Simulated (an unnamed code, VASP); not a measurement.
**SnS2 in two plane-wave programs**

Wanted: the spread between two codes on one cell, functional and k mesh. The structure shown comes from an earlier run, which isn't shown and may have moved the atoms alone.

Program: the unnamed code. Level of theory: plane waves, with VASP 6.6.1 beside it; PBEsol. Results are calculated unless marked as measured.

### Step 1. Set-up

The structure is trigonal, space group P-3m1 (No. 164). The conventional cell has a = 3.651 Å, b = 3.651 Å, c = 6.062 Å, α = 90.00°, β = 90.00°, γ = 120.00°. Sn has 6 S at 2.57 Å nearest. S has 3 Sn at 2.57 Å nearest. Farther neighbours and most contacts between anions are not listed.

### Step 2. The unnamed code: elastic constants, PBEsol

The unnamed code runs on its default PAW (the set named soft_2) files.

Elastic constants are differences of stresses under small strains, so they test the stress and the mesh.

input.yaml

```yaml
crystal:
  lattice:
    - [3.6508191118, 0.0, 0.0]
    - [-1.8254095559, 3.1617020955, 0.0]
    - [0.0, 0.0, 6.0620257106]
  atoms:
    - { symbol: Sn, position: [0.0, 0.0, 0.0] }
    - { symbol: S, position: [0.3333333333, 0.6666666667, 0.2431359827] }
    - { symbol: S, position: [0.6666666667, 0.3333333333, 0.7568640173] }
kpoints:
  mp_grid: { grid: [9, 9, 4] }
hamiltonian:
  xc: pbesol
scf:
  occupations: { method: gaussian, width: 0.02 }
output:
  forces: true
  stress: true
  eigenvalues: true
elastic:
  mode: relaxed_ion
  stencil: two_point
```

Started as:

```console
$ dft run input.yaml --threads 4 --pin off --max-ram 8192MiB --backend cpu --events-out ev --progress --plain --runs-dir out
```

Numbers of over 12 decimals in the logs are rounded to 6 here.

The log of the run:

```text
Engine: dft, aarch64-unknown-linux-gnu
Pseudopotentials: kind: paw
Pseudopotential: Sn, paw, valence charge 14, recommended cutoff 420 eV (normal), Sn.paw
Pseudopotential: S, paw, valence charge 6, recommended cutoff 420 eV (normal), S.paw
Functional definition: PBEsol
  exchange = pbesol_x
  correlation = pbesol_c
Crystal: 3 atoms, lattice volume = 69.973 Å³
Basis set: ecut = 420 eV, 1341 PW (Γ), exchange–correlation on 50×50×90 points (8 copies of the dense FFT grid, shifted against one another)
Bands: 17, of which v1, the nominal top of the filled ones, is band 13 counted from 1 (12 counted from 0)
Symmetry: 12 space group operations
Space group: P-3m1 (ITA 164), of the structure as read, at distance tolerance 4.1e-5 Å
k-points: 43 of 324
Non-local potential: Sn, projectors of the file, l = 0: 2, l = 1: 2, l = 2: 2, l = 3: 2
Non-local potential: S, projectors of the file, l = 0: 2, l = 1: 2, l = 2: 2
PAW form: soft (Blöchl's): semilocal exchange-correlation on the pseudo side does not see the compensation charge
PAW frozen core: Sn, regenerated for the run's functional, and the local potential with it (the file was generated under x = pbe(κ = 0.804, μ = 0.219515), c = pbe(β = 0.066725))
PAW frozen core: S, regenerated for the run's functional, and the local potential with it (the file was generated under x = pbe(κ = 0.804, μ = 0.219515), c = pbe(β = 0.066725))
PAW one-centre angular grid: Sn, 590 points (default); XC on 64 Gauss nodes
PAW one-centre angular grid: S, 110 points (default); XC on 64 Gauss nodes
Initial density: superposition of atomic densities (neutral atoms: chi_scale 0, normalization atom), corrected by the library's trained network
Initial wavefunctions: pseudopotential atomic-orbital guess
Functional: x = pbesol(κ = 0.804, μ = 0.123457), c = pbesol(β = 0.046)
SCF iter   1: F=—  HF=-7720.840952 eV  |F-HF|=—  |Δ(HF+E_count)|=         —  Δρ=4.70e-3  dr2=2.44e-2  ethr=1.77e-3  ⟨swp⟩=6.4  Hψ=4363  notcnv=0
preconditioner: auto → Resta (q_TF=auto, 2.313 Å⁻¹)  ε∞=3.0  [insulator: Δε(μ)=1.423 eV  Ē_g=15.959 eV  σ=0.020 eV  W_gap=1.00  n_scr=22 (ndim 8)  ℏωp=22.6 eV  f_vac=0.032  D(μ)=0.00/eV (n_scr^D=0)  ε∞_Penn≈3.0]
SCF iter   2: F=—  HF=-7720.833232 eV  |F-HF|=—  |Δ(HF+E_count)|=   7.72e-3  Δρ=1.76e-3  dr2=2.43e-3  ethr=9.37e-5  ⟨swp⟩=2.7  Hψ=1444  notcnv=0
SCF iter   3: F=—  HF=-7720.832701 eV  |F-HF|=—  |Δ(HF+E_count)|=   5.31e-4  Δρ=4.73e-4  dr2=1.36e-4  ethr=9.36e-6  ⟨swp⟩=2.0  Hψ=1462  notcnv=0
SCF iter   4: F=—  HF=-7720.832732 eV  |F-HF|=—  |Δ(HF+E_count)|=   3.11e-5  Δρ=1.81e-4  dr2=2.27e-5  ethr=5.25e-7  ⟨swp⟩=2.0  Hψ=1291  notcnv=0
SCF iter   5: F=—  HF=-7720.832767 eV  |F-HF|=—  |Δ(HF+E_count)|=   3.50e-5  Δρ=2.69e-5  dr2=5.34e-7  ethr=8.72e-8  ⟨swp⟩=2.1  Hψ=964  notcnv=0
SCF iter   6: F=—  HF=-7720.832766 eV  |F-HF|=—  |Δ(HF+E_count)|=   1.71e-6  Δρ=5.80e-6  dr2=2.69e-8  ethr=2.06e-9  ⟨swp⟩=2.0  Hψ=1193  notcnv=0
SCF iter   7: F=—  HF=-7720.832766 eV  |F-HF|=—  |Δ(HF+E_count)|=   8.47e-8  Δρ=1.03e-6  dr2=1.16e-9  ethr=1.03e-10  ⟨swp⟩=2.0  Hψ=1051  notcnv=0
SCF iter   8: F=—  HF=-7720.832766 eV  |F-HF|=—  |Δ(HF+E_count)|=   3.46e-9  Δρ=2.48e-7  dr2=4.24e-11  ethr=4.46e-12  ⟨swp⟩=2.0  Hψ=1200  notcnv=0
SCF iter   9: F=—  HF=-7720.832766 eV  |F-HF|=—  |Δ(HF+E_count)|=  5.46e-11  Δρ=4.56e-8  dr2=1.93e-12  ethr=1.63e-13 (applied; sched 1.00e-12)  ⟨swp⟩=2.1  Hψ=1217  notcnv=0
SCF iter  10: F=—  HF=-7720.832766 eV  |F-HF|=—  |Δ(HF+E_count)|=  7.28e-12  Δρ=1.48e-8  dr2=1.95e-13  ethr=7.41e-15 (applied; sched 1.00e-12)  ⟨swp⟩=2.0  Hψ=1282  notcnv=0
SCF iter  11: F=-7720.832766 eV  HF=-7720.832766 eV  |F-HF|=9.09e-13  |Δ(HF+E_count)|=  2.73e-12  Δρ=3.55e-9  dr2=1.48e-14  ethr=1.00e-12  ⟨swp⟩=4.8  Hψ=2420  notcnv=0
SCF 1 converged in 11 iterations: F = -7720.832766 eV  dr2 = 1.48e-14
  greatest PAW one-centre occupation: 0.994 electrons in one spin orbital (limit 2), on the Sn atom at site 0 (counted from 0), in its partial waves of l = 2
relax step   1: F+E_penalty+E_count = -7720.83276567 eV  Δ(F+E_penalty+E_count) = +0.000e0 eV  max|allowed force component| = 1.046e-3 eV/Å  Δτ_max = 0.0000 Å  (11 SCF iters, accepted)
[...]
relax step   2: F+E_penalty+E_count = -7720.83276273 eV  Δ(F+E_penalty+E_count) = -3.329e-5 eV  max|allowed force component| = 1.670e-4 eV/Å  Δτ_max = 0.0026 Å  (8 SCF iters, accepted)
[...]
relax step   3: F+E_penalty+E_count = -7720.83276274 eV  Δ(F+E_penalty+E_count) = -2.721e-9 eV  max|allowed force component| = 3.215e-7 eV/Å  Δτ_max = 0.0000 Å  (6 SCF iters, accepted)
iter 1 solved again at ethr=1.00e-12 eV; its pass at ethr=3.10e-3 eV (dr2=4.52e-11 eV) is discarded
SCF iter   1: F=—  HF=-7720.832744 eV  |F-HF|=—  |Δ(HF+E_count)|=         —  Δρ=4.36e-7  dr2=4.56e-11  ethr=1.00e-12  ⟨swp⟩=2.0  Hψ=9495  notcnv=0
SCF iter   2: F=—  HF=-7720.832763 eV  |F-HF|=—  |Δ(HF+E_count)|=   1.90e-5  Δρ=2.22e-7  dr2=2.18e-11  ethr=1.75e-13 (applied; sched 1.00e-12)  ⟨swp⟩=3.0  Hψ=3610  notcnv=0
SCF iter   3: F=—  HF=-7720.832763 eV  |F-HF|=—  |Δ(HF+E_count)|=  1.82e-12  Δρ=1.46e-7  dr2=6.50e-12  ethr=8.39e-14 (applied; sched 1.00e-12)  ⟨swp⟩=1.0  Hψ=1615  notcnv=0
SCF iter   4: F=—  HF=-7720.832763 eV  |F-HF|=—  |Δ(HF+E_count)|=  5.46e-12  Δρ=9.58e-8  dr2=2.30e-12  ethr=2.50e-14 (applied; sched 1.00e-12)  ⟨swp⟩=1.0  Hψ=1615  notcnv=0
SCF iter   5: F=—  HF=-7720.832763 eV  |F-HF|=—  |Δ(HF+E_count)|=  9.09e-13  Δρ=6.92e-8  dr2=1.13e-12  ethr=8.84e-15 (applied; sched 1.00e-12)  ⟨swp⟩=1.0  Hψ=1615  notcnv=0
SCF iter   6: F=—  HF=-7720.832763 eV  |F-HF|=—  |Δ(HF+E_count)|=  2.73e-12  Δρ=4.89e-8  dr2=5.79e-13  ethr=4.34e-15 (applied; sched 1.00e-12)  ⟨swp⟩=1.0  Hψ=1615  notcnv=0
SCF iter   7: F=—  HF=-7720.832763 eV  |F-HF|=—  |Δ(HF+E_count)|=  9.09e-13  Δρ=3.22e-8  dr2=2.47e-13  ethr=2.23e-15 (applied; sched 1.00e-12)  ⟨swp⟩=1.0  Hψ=1615  notcnv=0
SCF iter   8: F=-7720.832763 eV  HF=-7720.832763 eV  |F-HF|=2.73e-12  |Δ(HF+E_count)|=  2.73e-12  Δρ=1.63e-8  dr2=6.45e-14  ethr=1.00e-12  ⟨swp⟩=3.0  Hψ=4911  notcnv=0
SCF 29 converged in 8 iterations: F = -7720.832763 eV  dr2 = 6.45e-14
SCF converged after 10 iterations
Free energy (F): -7720.832766 eV
Harris-Foulkes:  -7720.832766 eV  (|F-HF|=9.09e-13)
Internal energy: -7720.832766 eV  (E = F + TS)
E sigma→0 (E₀):  -7720.832766 eV
Fermi energy:    6.674303 eV
--- Per-component energies (eV) ---
  E_band       = -130.400920
  E_kinetic    = 400.461500
  E_local      = -1679.532333  (includes V_loc(G=0)·N_el)
  E_nonlocal   = 29.116670
  E_hartree    = 881.522794
  E_xc         = -569.340969
  E_vxc        = -269.355904  (∫ρ·V_xc dr)
  E_paw        = -5239.553116  (= ΣΔE_a)
  E_vpaw       = -374.136443  (= ΣTr[D̂ρ^β])
  E_aug_tail   = 0.000003  (compensation charges beyond the density's cutoff)
  E_ewald      = -1543.916053
  E_core_change = 0.408738  (= ΣΔE_core)
  E_smearing   = -0.000000  (= −TS)
  E_closure    = -0.000000  (closes the sum)
  Σ components = -7720.832766   (vs F -7720.832766, Δ=0.00e0)
--- Forces (eV/Å), atoms counted from 1 ---
  atom   1  Sn     0.00000000     0.00000000     0.00000000
  atom   2  S      0.00000000     0.00000000    -0.00000007
  atom   3  S      0.00000000    -0.00000000     0.00000007
  max |Σ_I F_I| component: 2.63e-31 eV/Å
--- Stress (GPa, compression-positive) ---
        0.014711      -0.000000       0.000000
        0.000000       0.014711       0.000000
       -0.000000       0.000000       0.015331
  P = ⅓ Tr σ = 0.0149 GPa (0.149 kbar)
--- Band table (eV; the first three rows and the last of 43) ---
  k-point 0: bands = [... 9 lower, 5.4128, 5.7280, 5.7280, 5.9008, 7.8977, 9.5860, 11.3677, 11.3677]
  k-point 1: bands = [... 9 lower, 5.3787, 5.3787, 5.7801, 5.7801, 8.5336, 9.6160, 11.2696, 11.2696]
  k-point 2: bands = [... 9 lower, 5.3518, 5.3518, 5.8253, 5.8253, 8.9748, 9.6388, 11.1762, 11.1762]
  k-point 42: bands = [... 9 lower, 2.0239, 2.5000, 5.6057, 5.6057, 8.9555, 11.3436, 11.3436, 13.0880]
--- Elastic constants: 3 strain directions × 2 members + reference (group order 12) ---
  dense FFT box of the reference and of every strained cell: 25×25×45
  strains applied: 11, 33, 23; error gains: componentwise 1.00 (the most a stress slope's error grows in a printed constant), spectral 1.41 (1 for all six strains in a standard setting)
  reference relaxed by the batch: 3 steps; max|allowed force component| 1.05e-3 eV/Å at the deck's positions, 6.01e-8 at the last accepted step, 7.26e-8 by the solve of record
  largest displacement 9.6e-5 Å; the constants are those of the deck's cell at these positions:
  atoms:
    - { symbol: Sn, position: [0.0, 0.0, 0.0] }
    - { symbol: S, position: [0.333333, 0.666667, 0.243152] }
    - { symbol: S, position: [0.666667, 0.333333, 0.756848] }
  C = ∂σ_k/∂η_j (tension-positive GPa; Voigt order 11 22 33 23 13 12):
       121.926     30.920      6.009     -0.225      0.000      0.000
        30.920    121.926      6.009      0.225      0.000      0.000
         6.024      6.024     11.356     -0.000      0.000      0.000
        -0.221      0.221      0.000      5.396      0.000      0.000
         0.000      0.000      0.000      0.000      5.396     -0.221
         0.000      0.000      0.000      0.000     -0.225     45.503
  reference stress σ⁰ (GPa):     -0.015     -0.015     -0.015     -0.000     -0.000      0.000
  C* (energy form; C + prestress term) asymmetry max|C*_kj − C*_jk| = 1.407e-2 GPa — a small one proves nothing (zero by symmetry where the batch's group is 432, −43m or m−3m); a large one is finite-difference/SCF noise where every solve meets its electron count
  moduli (Voigt/Reuss/Hill, GPa): K = 37.90/10.98/24.44   G = 25.41/9.07/17.24   E = 41.87   ν = 0.214
  mechanically stable: yes (min eigenvalue of sym C = 5.39 GPa)
  strain η (Voigt 11):  stress-route row diagonal C_11 = 121.93 GPa, energy-path curvature d²(F+E_count+ΔE)/dδ²/Ω₀ = 121.94 GPa
         δ    σ_11 (GPa)             F (eV)   n_scf  n_hpsi   n_pw
    -2.000e-3      -0.2604       -7720.8326447       6   25762   1398   relax 4 steps, max|allowed force component| 8.96e-6 eV/Å
     2.000e-3       0.2273       -7720.8326748       8   27474   1398   relax 3 steps, max|allowed force component| 1.34e-7 eV/Å
  strain η (Voigt 33):  stress-route row diagonal C_33 = 11.36 GPa, energy-path curvature d²(F+E_count+ΔE)/dδ²/Ω₀ = 11.45 GPa
         δ    σ_33 (GPa)             F (eV)   n_scf  n_hpsi   n_pw
    -2.000e-3      -0.0386       -7720.8327414       7   11799   1398   relax 3 steps, max|allowed force component| 1.57e-7 eV/Å
     2.000e-3       0.0069       -7720.8327749       7   11810   1398   relax 3 steps, max|allowed force component| 1.27e-7 eV/Å
  strain η (Voigt 23):  stress-route row diagonal C_44 = 5.40 GPa, energy-path curvature d²(F+E_count+ΔE)/dδ²/Ω₀ = 5.42 GPa
         δ    σ_23 (GPa)             F (eV)   n_scf  n_hpsi   n_pw
    -2.000e-3      -0.0109       -7720.8327617       7   26507   1398   relax 3 steps, max|allowed force component| 3.03e-5 eV/Å
     2.000e-3       0.0107       -7720.8327627       8   27907   1398   relax 3 steps, max|allowed force component| 3.22e-7 eV/Å
```

Run time: 37 s. Hardware: 4 threads of Arm Neoverse V1, shared host; peak memory 0.45 GiB.

(Continued in part 2 of 2.)

[Lines on the potential files, build, host, timing and source positions are cut from VASP's logs without a mark.]

[Logs are printed without paths, hosts, clocks, repeated set-up lines and the standing remarks that a program may print on its own settings, such as how far it seeks lower states.]

[Hosts, paths, dates, database ids (printed as entryN), source tags and the programs' standing remarks are cut or masked in the printed files.]

[VASP runs that did not converge can be left out without a line of their own.]
